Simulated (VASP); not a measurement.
# ZrO2: structure and properties in VASP

What structure does ZrO2 take at this level, and what are its properties? The steps: relaxing cell and atoms (rev-vdW-DF2), second relaxation, density, ELF and potential (rev-vdW-DF2), band structure (rev-vdW-DF2), total and projected DOS (rev-vdW-DF2), volume scan with rev-vdW-DF2, fit for rev-vdW-DF2, field gradients at the nuclei (rev-vdW-DF2) and a single point (rev-vdW-DF2), changed input. The start is a cell from a database of measured crystal structures.

Main program and level: VASP 6.6.1; rev-vdW-DF2; plane waves and PAW (Zr_sv, O).

**1. The starting structure**

Before any relaxation, the start is as follows. Symmetry: Fm-3m, No. 225, cubic system. The conventional cell has a = 5.143 Å, b = 5.143 Å, c = 5.143 Å, α = 90.00°, β = 90.00°, γ = 90.00°. Zr has 8 O at 2.23 Å nearest. Nearest to O lie 4 Zr at 2.23 Å. Farther neighbours and most contacts between anions are not listed.

Structure file:

```cif
data_structure
_symmetry_space_group_name_H-M 'Fm-3m'
_symmetry_Int_Tables_number 225
_cell_length_a 5.1433
_cell_length_b 5.1433
_cell_length_c 5.1433
_cell_angle_alpha 90.000
_cell_angle_beta 90.000
_cell_angle_gamma 90.000
_cell_volume 136.06
loop_
_atom_site_label
_atom_site_type_symbol
_atom_site_symmetry_multiplicity
_atom_site_Wyckoff_symbol
_atom_site_fract_x
_atom_site_fract_y
_atom_site_fract_z
_atom_site_occupancy
Zr1 Zr 4 a 0.00000 0.00000 0.00000 1
O1 O 8 c 0.25000 0.75000 0.75000 1
```

**2. Relaxing cell and atoms (rev-vdW-DF2)**

Properties are meant for the cell that this level of theory prefers, so cell and atoms are relaxed first (ISIF = 3) until forces and stress are small; EDIFFG sets the threshold. rev-vdW-DF2 revises the exchange of vdW-DF2 for solids. LUSE_VDW switches on a nonlocal correlation term for dispersion.

INCAR reads:

```
SYSTEM = ZrO2
PREC = Accurate
ENCUT = 520
EDIFF = 1E-06
NELM = 100
ISMEAR = 0
SIGMA = 0.05
LREAL = .FALSE.
ALGO = Normal
GGA = MK
AGGAC = 0
LUSE_VDW = .TRUE.
PARAM1 = 0.1234
PARAM2 = 0.711357
ZAB_VDW = -1.8867
LASPH = .TRUE.
NBANDS = 18
LORBIT = 11
LWAVE = .FALSE.
LCHARG = .FALSE.
KPAR = 2
IBRION = 2
NSW = 60
ISIF = 3
EDIFFG = -0.01
```

POSCAR reads:

```
ZrO2
1.0
    0.0000000000      2.5716750000      2.5716750000
    2.5716750000      0.0000000000      2.5716750000
    2.5716750000      2.5716750000      0.0000000000
Zr O
1 2
Direct
    0.0000000000      0.0000000000      0.0000000000
    0.2500000000      0.2500000000      0.2500000000
    0.7500000000      0.7500000000      0.7500000000
```

KPOINTS reads:

```
Automatic mesh
0
Gamma
7 7 7
0 0 0
```

Potentials, in the order of the species: Zr_sv and O (PBE family, release 64).

Started as:

```
> mpirun -np 2 vasp_std
```

What it wrote:

```text
[banner, memory and clock lines left out]
running    2 mpi-ranks, on    1 nodes
 distrk:  each k-point on    1 cores,    2 groups
 distr:  one band on    1 cores,    1 groups

 POSCAR found type information on POSCAR ZrO
 POSCAR found :  2 types and       3 ions
|                                                                             |
|               ----> ADVICE to this user running VASP <----                  |
|                                                                             |
|     You have switched on vdW-DFT.                                           |
|     This routine was written and supplied by Jiri Klimes. We recommend      |
|     that you carefully read and cite the following publications:            |
|       J. Klimes, D.R. Bowler, A. Michelides                                 |
|          J. Phys.: Cond Matt. 22 022201 (2010)                              |
|       J. Klimes, D.R. Bowler, A. Michelides                                 |
|          Phys. Rev. B. 83, 195131 (2011)                                    |
|     and references therein.                                                 |
|                                                                             |

|                                                                             |
|               ----> ADVICE to this user running VASP <----                  |
|                                                                             |
|     You enforced a specific xc type in the INCAR file but a different       |
|     [... a line on the potential file left out ...]
|     I HOPE YOU KNOW WHAT YOU ARE DOING!                                     |
|                                                                             |

 LDA part: xc-table for (Slater+PW92), standard interpolation
 POSCAR, INCAR and KPOINTS ok, starting setup
 FFT: planning ... GRIDC
 FFT: planning ... GRID_SOFT
 FFT: planning ... GRID
 WAVECAR not read
 entering main loop
       N       E                     dE             d eps       ncg     rms          rms(c)
DAV:   1     0.187000193388E+03    0.18700E+03   -0.14264E+04   720   0.137E+03
DAV:   2    -0.221738194550E+02   -0.20917E+03   -0.20232E+03   948   0.352E+02
DAV:   3    -0.302554401731E+02   -0.80816E+01   -0.80557E+01  1002   0.678E+01
DAV:   4    -0.304323642829E+02   -0.17692E+00   -0.17679E+00  1008   0.782E+00
DAV:   5    -0.304352746854E+02   -0.29104E-02   -0.29103E-02   888   0.928E-01    0.229E+01
DAV:   6    -0.240487716604E+02    0.63865E+01   -0.27006E+01   748   0.414E+01    0.810E+00
DAV:   7    -0.239709003923E+02    0.77871E-01   -0.14284E+00   952   0.860E+00    0.625E+00
DAV:   8    -0.239237500387E+02    0.47150E-01   -0.23523E-01   724   0.461E+00    0.718E-01
DAV:   9    -0.239218873174E+02    0.18627E-02   -0.20265E-02   942   0.106E+00    0.423E-01
DAV:  10    -0.239227545057E+02   -0.86719E-03   -0.42981E-03   754   0.672E-01    0.201E-01
DAV:  11    -0.239227223735E+02    0.32132E-04   -0.12715E-03   720   0.336E-01    0.143E-01
DAV:  12    -0.239226551371E+02    0.67236E-04   -0.24333E-04   748   0.139E-01    0.685E-03
DAV:  13    -0.239226552173E+02   -0.80161E-07   -0.37577E-06   832   0.185E-02
   1 F= -.23922655E+02 E0= -.23922655E+02  d E =-.239227E+02
 curvature:   0.00 expect dE= 0.000E+00 dE for cont linesearch  0.000E+00
 trial: gam= 0.00000 g(F)=  0.111E-47 g(S)=  0.880E-01 ort = 0.000E+00 (trialstep = 0.100E+01)
 search vector abs. value=  0.880E-01
 bond charge predicted
       N       E                     dE             d eps       ncg     rms          rms(c)
DAV:   1    -0.245590050250E+02   -0.63635E+00   -0.20588E+01   758   0.431E+01    0.937E+00
DAV:   2    -0.239963254522E+02    0.56268E+00   -0.17029E+00   792   0.105E+01    0.336E+00
DAV:   3    -0.238921025409E+02    0.10422E+00   -0.41161E-01   950   0.520E+00    0.771E-01
DAV:   4    -0.238943851509E+02   -0.22826E-02   -0.43973E-02  1074   0.134E+00    0.749E-01
DAV:   5    -0.239002667077E+02   -0.58816E-02   -0.46477E-03  1164   0.383E-01    0.329E-01
DAV:   6    -0.239029088640E+02   -0.26422E-02   -0.46400E-03  1126   0.346E-01    0.435E-02
DAV:   7    -0.239029035887E+02    0.52753E-05   -0.37908E-05   774   0.517E-02    0.246E-02
DAV:   8    -0.239029137724E+02   -0.10184E-04   -0.13837E-05   812   0.382E-02    0.113E-02
DAV:   9    -0.239029132901E+02    0.48239E-06   -0.66247E-07   378   0.910E-03
   2 F= -.23902913E+02 E0= -.23902913E+02  d E =0.197419E-01
 trial-energy change:    0.019742  1 .order    0.022290   -0.088027    0.132608
 step:   0.4158(harm=  0.3990)  dis= 0.00000  next Energy=   -23.941140 (dE=-0.185E-01)
 bond charge predicted
       N       E                     dE             d eps       ncg     rms          rms(c)
DAV:   1    -0.241534087550E+02   -0.25049E+00   -0.68957E+00   776   0.253E+01    0.519E+00
DAV:   2    -0.239788226411E+02    0.17459E+00   -0.63960E-01   844   0.648E+00    0.208E+00
DAV:   3    -0.239391972477E+02    0.39625E-01   -0.12423E-01   946   0.295E+00    0.416E-01
DAV:   4    -0.239386843668E+02    0.51288E-03   -0.21741E-02  1090   0.971E-01    0.406E-01
DAV:   5    -0.239401265720E+02   -0.14422E-02   -0.10175E-03  1108   0.207E-01    0.229E-01
DAV:   6    -0.239414000438E+02   -0.12735E-02   -0.22830E-03  1112   0.247E-01    0.252E-02
DAV:   7    -0.239413972000E+02    0.28438E-05   -0.26946E-05   766   0.385E-02    0.206E-02
DAV:   8    -0.239413999471E+02   -0.27471E-05   -0.73994E-06   778   0.279E-02    0.627E-03
DAV:   9    -0.239414000982E+02   -0.15102E-06   -0.20018E-07   366   0.459E-03
   3 F= -.23941400E+02 E0= -.23941400E+02  d E =-.187449E-01
 curvature:  -0.20 expect dE=-0.200E-05 dE for cont linesearch -0.200E-05
 trial: gam=-0.01056 g(F)=  0.652E-48 g(S)=  0.100E-04 ort = 0.940E-03 (trialstep = 0.883E+00)
 search vector abs. value=  0.124E-08
 reached required accuracy - stopping structural energy minimisation
```

It took 2.6 min on 2 MPI ranks of Intel Xeon Platinum 8488C (Sapphire Rapids), shared host; peak memory 0.64 GiB; 5.1 min of CPU time.

The logs omit lines about the potential files and the build; timing stands in the text.

From OUTCAR (step 2):

```text
ion  position               nearest neighbor table
   1  0.000  0.000  0.000-   3 2.23   3 2.23   3 2.23   2 2.23   3 2.23   2 2.23   2 2.23   2 2.23

  LATTYP: Found a face centered cubic cell.
 ALAT       =     5.1433500000

 Subroutine GETGRP returns: Found 48 space group operations
 (whereof 48 operations were pure point group operations)

The static configuration has the point symmetry O_h .

 Found     20 irreducible k-points:

   k-points           NKPTS =     20   k-points in BZ     NKDIM =     20   number of bands    NBANDS=     18

   dimension x,y,z NGX =    28 NGY =   28 NGZ =   28
   dimension x,y,z NGXF=    56 NGYF=   56 NGZF=   56

   ENCUT  =  520.0 eV  38.22 Ry    6.18 a.u.   6.76  6.76  6.76*2*pi/ulx,y,z

   NELECT =      24.0000    total number of electrons

 k-points in reciprocal lattice and weights: Automatic mesh
   0.00000000  0.00000000  0.00000000       0.003
   0.14285714  0.00000000  0.00000000       0.023
   0.28571429  0.00000000  0.00000000       0.023
   0.42857143  0.00000000  0.00000000       0.023
   0.14285714  0.14285714  0.00000000       0.017
   0.28571429  0.14285714  0.00000000       0.070
   0.42857143  0.14285714  0.00000000       0.070
  -0.42857143  0.14285714  0.00000000       0.070
  -0.28571429  0.14285714  0.00000000       0.070
[...]
-0.42857143  0.42857143  0.14285714       0.070
  -0.28571429  0.42857143  0.14285714       0.070

 average (electrostatic) potential at core
       1 -75.9589       2 -66.6799       3 -66.6799

 E-fermi :   7.3094

 k-point     1 :       0.0000    0.0000    0.0000
  band No.  band energies     occupation
    ...
      8       1.8471      2.00000
      9       1.8471      2.00000
     10       6.5033      2.00000
     11       6.5033      2.00000
     12       6.5033      2.00000
     13      10.3696      0.00000
     14      10.3696      0.00000
     15      13.5119      0.00000
     16      16.3618      0.00000
     17      16.3618      0.00000
    ...

 k-point     2 :       0.1429    0.0000    0.0000
  band No.  band energies     occupation
    ...
      8       2.0391      2.00000
      9       2.3791      2.00000
     10       6.0405      2.00000
     11       6.1564      2.00000
     12       6.1564      2.00000
     13      10.7193      0.00000
     14      10.7193      0.00000
     15      14.0585      0.00000
     16      15.7621      0.00000
     17      16.0774      0.00000
    ...

 k-point     3 :       0.2857    0.0000    0.0000
  band No.  band energies     occupation
    ...
      8       2.4754      2.00000
      9       3.5326      2.00000
     10       5.2094      2.00000
     11       5.6294      2.00000
     12       5.6294      2.00000
     13      11.1084      0.00000
     14      11.1084      0.00000
     15      13.5601      0.00000
     16      15.6212      0.00000
     17      15.6212      0.00000
    ...

Total vdW correction in eV:      3.6163384

  Total       -0.0144186     -0.0144186     -0.0144186      0.0000000      0.0000000      0.0000000
  in kB       -0.6978752     -0.6978752     -0.6978752      0.0000000      0.0000000      0.0000000
  external PRESSURE =      -0.6978752 kB  Pullay stress =       0.0000000 kB

  energy-cutoff  :      520.00
  volume of cell :       33.10
      direct lattice vectors                 reciprocal lattice vectors
     0.000000000  2.548447049  2.548447049    -0.196197916  0.196197916  0.196197916
     2.548447049  0.000000000  2.548447049     0.196197916 -0.196197916  0.196197916
     2.548447049  2.548447049 -0.000000000     0.196197916  0.196197916 -0.196197916

 POSITION                                       TOTAL-FORCE (eV/Angst)
 -----------------------------------------------------------------------------------
      0.00000      0.00000      0.00000        -0.000000     -0.000000      0.000000
      1.27422      1.27422      1.27422        -0.000000     -0.000000     -0.000000
      3.82267      3.82267      3.82267         0.000000      0.000000      0.000000
 -----------------------------------------------------------------------------------
    total drift:                                0.000000      0.000000      0.000000

  FREE ENERGIE OF THE ION-ELECTRON SYSTEM (eV)
  ---------------------------------------------------
  free  energy   TOTEN  =       -23.9414000982 eV

  energy  without entropy=      -23.9414000982  energy(sigma->0) =      -23.94140010

Total vdW correction in eV:      3.6163589

 reached required accuracy - stopping structural energy minimisation

 total charge
# of ion       s       p       d       tot
------------------------------------------
    1        2.167   6.048   1.299   9.515
    2        1.557   3.533   0.000   5.091
    3        1.557   3.533   0.000   5.091
--------------------------------------------------
tot          5.282  13.115   1.299  19.696

[... 3 further parts left out ...]
```

CONTCAR:

```
ZrO2
   1.00000000000000
     0.0000000000000000    2.5484470486888866    2.5484470486888866
     2.5484470486888866    0.0000000000000000    2.5484470486888866
     2.5484470486888866    2.5484470486888866   -0.0000000000000000
  Zr              O
     1     2
Direct
     0.0000000000000000    0.0000000000000000    0.0000000000000000
     0.2500000000000000    0.2500000000000000    0.2500000000000000
     0.7500000000000000    0.7500000000000000    0.7500000000000000
```

The gap is read on the k-mesh alone, so it is an upper bound where the band edges lie off the mesh. The PAW data sets were made with PBE, which is usual practice but a small mismatch for other functionals. The run keeps the 48 symmetry operations of its start, so it cannot find a distortion of lower symmetry.

Relaxation path:

```
step  energy less that of the first step (eV)  largest force (eV/Å)  pressure (GPa)  volume (Å³)
   1                                   0.0000                0.0000           -6.36        34.02
   2                                   0.0197                0.0000           10.24        31.85
   3                                  -0.0187                0.0000           -0.07        33.10
```

```
conventional cell, symmetrised  before  after  change
                         a (Å)   5.143  5.097  -0.9 %
                         b (Å)   5.143  5.097  -0.9 %
                         c (Å)   5.143  5.097  -0.9 %
              volume (Å³/atom)   11.34  11.03  -2.7 %
```

The relaxed structure:

```xyz
3
Lattice="0.0000 2.5484 2.5484 2.5484 0.0000 2.5484 2.5484 2.5484 0.0000" Properties=species:S:1:pos:R:3 pbc="T T T"
Zr    0.0000    0.0000    0.0000
O     1.2742    1.2742    1.2742
O     3.8227    3.8227    3.8227
```

This step gave:

| Quantity | Value |
| --- | --- |
| electrons | 24 |
| bands | 18 |
| irreducible k-points | 20 |
| symmetry operations | 48 |
| free energy (TOTEN) | -23.94 eV |
| Fermi energy | 7.309 eV |
| pressure | -0.06979 GPa |
| metallic | no |
| valence top at k | -0.4286, 0.4286, 0 |
| conduction bottom at k | 0, 0, 0 |
| least direct gap at k | 0, 0, 0 |
| SCF cycles over all ionic steps | 31 |
| gap on the k-mesh | 3.418 eV |
| least direct gap on the k-mesh | 3.866 eV |

It ends with forces that vanish by symmetry and a pressure of -0.07 GPa. The volume lies -2.7 % from that of the database's start, which holds the thermal and zero-point expansion of its experiment.

(Part 1 of 5 ends here.)

[Lines on the potential files, build, host, timing and source positions are cut from VASP's logs without a mark.]

[Logs are printed without paths, hosts, clocks, repeated set-up lines and the standing remarks that a program may print on its own settings, such as how far it seeks lower states.]

[Hosts, paths, dates, database ids (printed as entryN), source tags and the programs' standing remarks are cut or masked in the printed files.]

[A measured line is paired with the nearest computed mode of its activity, which favours agreement.]

[In band tables of VASP the shares of atoms and orbitals are scaled to a sum of 1 inside the atoms' spheres.]
